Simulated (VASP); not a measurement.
# PrMg2 (Fd-3m) in VASP: single point with PBEsol

Aim: the single point of PrMg2 with PBEsol.

Everything below comes from runs of VASP 6.6.1. Logs are shortened: lines on timing, memory, paths and dates and some standing lists are left out, and cuts for length are marked.

### 1 The structure

Symmetry: Fd-3m, No. 227, cubic system. The conventional cell has a = 8.689 Å, b = 8.689 Å, c = 8.689 Å, α = 90.00°, β = 90.00°, γ = 90.00°. Pr (site symmetry -43m) has 12 Mg at 3.60 Å and 4 Pr at 3.76 Å as nearest neighbours. Mg (site symmetry -3m) is surrounded by 6 Mg at 3.07 Å.

### 2 Single point, PBEsol, collinear spin, typed start

INCAR reads:

```
SYSTEM = PrMg2
PREC = Accurate
ENCUT = 520
EDIFF = 1E-6
ISMEAR = -1
SIGMA = 0.1
LREAL = .FALSE.
LASPH = .TRUE.
NELM = 150
ALGO = Normal
ISIF = 2
LWAVE = .FALSE.
LCHARG = .TRUE.
ISPIN = 2
MAGMOM = 1.4 -1.4 0 0 0 0
LORBIT = 11
LMAXMIX = 6
GGA = PS
LELF = .TRUE.
LVHAR = .TRUE.
NBANDS = 30
```

KPOINTS reads:

```
regular mesh
0
G
  5 5 5
  0 0 0
```

POSCAR reads:

```
PrMg2
1.0
    0.0000000000      4.3445000000      4.3445000000
    4.3445000000      0.0000000000      4.3445000000
    4.3445000000      4.3445000000      0.0000000000
Pr Mg
2 4
Direct
    0.0000000000      0.0000000000      0.0000000000
    0.2500000000      0.2500000000      0.2500000000
    0.6250000000      0.6250000000      0.6250000000
    0.1250000000      0.6250000000      0.6250000000
    0.6250000000      0.6250000000      0.1250000000
    0.6250000000      0.1250000000      0.6250000000
```

Potentials or basis: VASP PAW PBE potentials, release 64 (Pr, Mg).

The run is started by

```console
$ cat potpaw_PBE.64/Pr/POTCAR potpaw_PBE.64/Mg/POTCAR > POTCAR
$ mpirun -np 1 vasp_std > vasp.out
```

OUTCAR:

```text
SYSTEM = PrMg2
   PREC = Accurate
   ENCUT = 520
   EDIFF = 1E-6
   ISMEAR = -1
   LREAL = .FALSE.
   LASPH = .TRUE.
   NELM = 150
   ISIF = 2
   ISPIN = 2
   LORBIT = 11
   GGA = PS

 ion  position               nearest neighbor table
   1  0.000  0.000  0.000-   6 3.60   4 3.60   3 3.60   5 3.60   5 3.60   5 3.60   3 3.60   4 3.60
                             6 3.60   4 3.60   3 3.60   6 3.60
   2  0.250  0.250  0.250-   5 3.60   3 3.60   4 3.60   6 3.60   4 3.60   6 3.60   3 3.60   6 3.60
                             5 3.60   3 3.60   5 3.60   4 3.60
   3  0.625  0.625  0.625-   4 3.07   5 3.07   6 3.07   5 3.07   6 3.07   4 3.07   1 3.60   2 3.60
                             1 3.60   2 3.60   1 3.60   2 3.60
   4  0.125  0.625  0.625-   3 3.07   5 3.07   6 3.07   3 3.07   5 3.07   6 3.07   2 3.60   1 3.60
                             2 3.60   1 3.60   1 3.60   2 3.60
   5  0.625  0.625  0.125-   3 3.07   3 3.07   4 3.07   6 3.07   6 3.07   4 3.07   1 3.60   2 3.60
                             1 3.60   2 3.60   1 3.60   2 3.60
   6  0.625  0.125  0.625-   3 3.07   5 3.07   3 3.07   4 3.07   5 3.07   4 3.07   1 3.60   2 3.60
                             2 3.60   1 3.60   1 3.60   2 3.60

  LATTYP: Found a face centered cubic cell.
 ALAT       =     8.6890000000

  Lattice vectors:

 A1 = (   0.0000000000,   4.3445000000,   4.3445000000)
 A2 = (   4.3445000000,   0.0000000000,   4.3445000000)
 A3 = (   4.3445000000,   4.3445000000,   0.0000000000)

Analysis of symmetry for initial positions (statically):
=====================================================================
 Subroutine PRICEL returns:
 Original cell was already a primitive cell.

 Routine SETGRP: Setting up the symmetry group for a
 face centered cubic supercell.

 Subroutine GETGRP returns: Found 48 space group operations
 (whereof 24 operations were pure point group operations)
 out of a pool of 48 trial point group operations.

The static configuration has the point symmetry T_d .
 The point group associated with its full space group is O_h .

Analysis of symmetry for dynamics (positions and initial velocities):
=====================================================================
 Subroutine PRICEL returns:
 Original cell was already a primitive cell.

 Routine SETGRP: Setting up the symmetry group for a
 face centered cubic supercell.

 Subroutine GETGRP returns: Found 48 space group operations
 (whereof 24 operations were pure point group operations)
 out of a pool of 48 trial point group operations.

The dynamic configuration has the point symmetry T_d .
 The point group associated with its full space group is O_h .

Analysis of structural, dynamic, and magnetic symmetry:
[... 151 lines left out ...]
  ---------------------------------------------------
  free energy    TOTEN  =       -19.17292427 eV

  energy without entropy =      -18.28856074  energy(sigma->0) =      -18.73074251

 E-fermi :   3.7862     XC(G=0):  -9.1280

 val. band max:        3.7819448722   @ k =   0.4000   0.2000   0.0000
 cond. band min:       3.7971194622   @ k =  -0.4000   0.4000   0.2000
 fundamental gap:      0.0151745900
 Fermi energy:         3.7861951520

 spin component 1

 k-point     1 :       0.0000    0.0000    0.0000
  band No.  band energies     occupation
      1     -32.3196      1.00000
      2     -31.2594      1.00000
      3     -14.3528      1.00000
      4     -14.3528      1.00000
      5     -14.3528      1.00000
      6     -13.5149      1.00000
[... 309 lines left out ...]
     28       5.2966      0.00000
     29       5.3432      0.00000
 Fermi energy:         3.7861951520

 spin component 2

 k-point     1 :       0.0000    0.0000    0.0000
  band No.  band energies     occupation
      1     -32.3196      1.00000
      2     -31.2594      1.00000
      3     -14.3528      1.00000
      4     -14.3528      1.00000
      5     -14.3528      1.00000
      6     -13.5149      1.00000
[... 309 lines left out ...]
     28       5.3092      0.00000
     29       5.3370      0.00000
 [bands above 29 left out]

------------------------ aborting loop because EDIFF is reached ----------------------------------------

  FORCE on cell =-STRESS in cart. coord.  units (eV):
  Direction    XX          YY          ZZ          XY          YZ          ZX
  --------------------------------------------------------------------------------------
  -------------------------------------------------------------------------------------
  Total       -1.1749535     -1.1749535     -1.1749535     -0.0000000     -0.0000000     -0.0000000
  in kB      -11.4784133    -11.4784133    -11.4784133     -0.0000000     -0.0000000     -0.0000000
  external PRESSURE =     -11.4784133 kB  Pullay stress =       0.0000000 kB

 VOLUME and BASIS-vectors are now :
 -----------------------------------------------------------------------------
  energy-cutoff  :      520.00
  volume of cell :      164.00
      direct lattice vectors                 reciprocal lattice vectors
     0.000000000  4.344500000  4.344500000    -0.115088042  0.115088042  0.115088042
     4.344500000  0.000000000  4.344500000     0.115088042 -0.115088042  0.115088042
     4.344500000  4.344500000  0.000000000     0.115088042  0.115088042 -0.115088042

 POSITION                                       TOTAL-FORCE (eV/Angst)
 -----------------------------------------------------------------------------------
      0.00000      0.00000      0.00000         0.000000      0.000000      0.000000
      2.17225      2.17225      2.17225        -0.000000     -0.000000     -0.000000
      5.43063      5.43063      5.43063        -0.000000     -0.000000      0.000000
      5.43063      3.25838      3.25838        -0.000000     -0.000000      0.000000
      3.25838      3.25838      5.43063        -0.000000     -0.000000      0.000000
      3.25838      5.43063      3.25838        -0.000000     -0.000000      0.000000
 -----------------------------------------------------------------------------------
    total drift:                               -0.000000      0.000000     -0.000000

  FREE ENERGIE OF THE ION-ELECTRON SYSTEM (eV)
  ---------------------------------------------------
  free  energy   TOTEN  =       -19.1729242702 eV

  energy  without entropy=      -18.2885607429  energy(sigma->0) =      -18.73074251

 total charge

# of ion       s       p       d       f       tot
--------------------------------------------------
    1        1.973   5.297   0.492   2.183   9.945
    2        1.973   5.297   0.492   2.183   9.945
    3        0.222   0.136   0.010   0.000   0.368
    4        0.222   0.136   0.010   0.000   0.368
    5        0.222   0.136   0.010   0.000   0.368
    6        0.222   0.136   0.010   0.000   0.368
--------------------------------------------------
tot          4.834  11.140   1.023   4.366  21.363

 magnetization (x)

# of ion       s       p       d       f       tot
--------------------------------------------------
    1       -0.010  -0.038   0.042   2.112   2.106
    2        0.010   0.038  -0.042  -2.112  -2.106
    3        0.000   0.000   0.000   0.000   0.000
    4        0.000   0.000   0.000   0.000   0.000
    5        0.000   0.000   0.000   0.000   0.000
    6        0.000   0.000   0.000   0.000   0.000
--------------------------------------------------
tot          0.000   0.000   0.000  -0.000  -0.000
```

Wall time 4.9 min (1 thread of Intel Xeon Platinum 8259CL at 2.50GHz (Skylake/Cascade Lake), shared host); peak memory 0.45 GiB.

What came out:

```yaml
Free_energy: -19.1729 eV
Pressure: -1.1 GPa
Band_gap_on_the_k_mesh: none (metal or under the smearing width)
Net_moment: 0.00 μB per cell
Site_moments: Pr +2.11, -2.11; Mg +0.00 μB
Valence_electrons_inside_the_program's_atomic_spheres: Pr 9.95; Mg 0.37
```

Caveat: the magnetic or orbital state may not be the lowest; the PAW data sets were made with another functional, which shifts forces and pressure a little; spin-orbit coupling is left out, which moves the levels of the heavy elements; without U or exact exchange the f levels are misplaced, which can shift volumes.
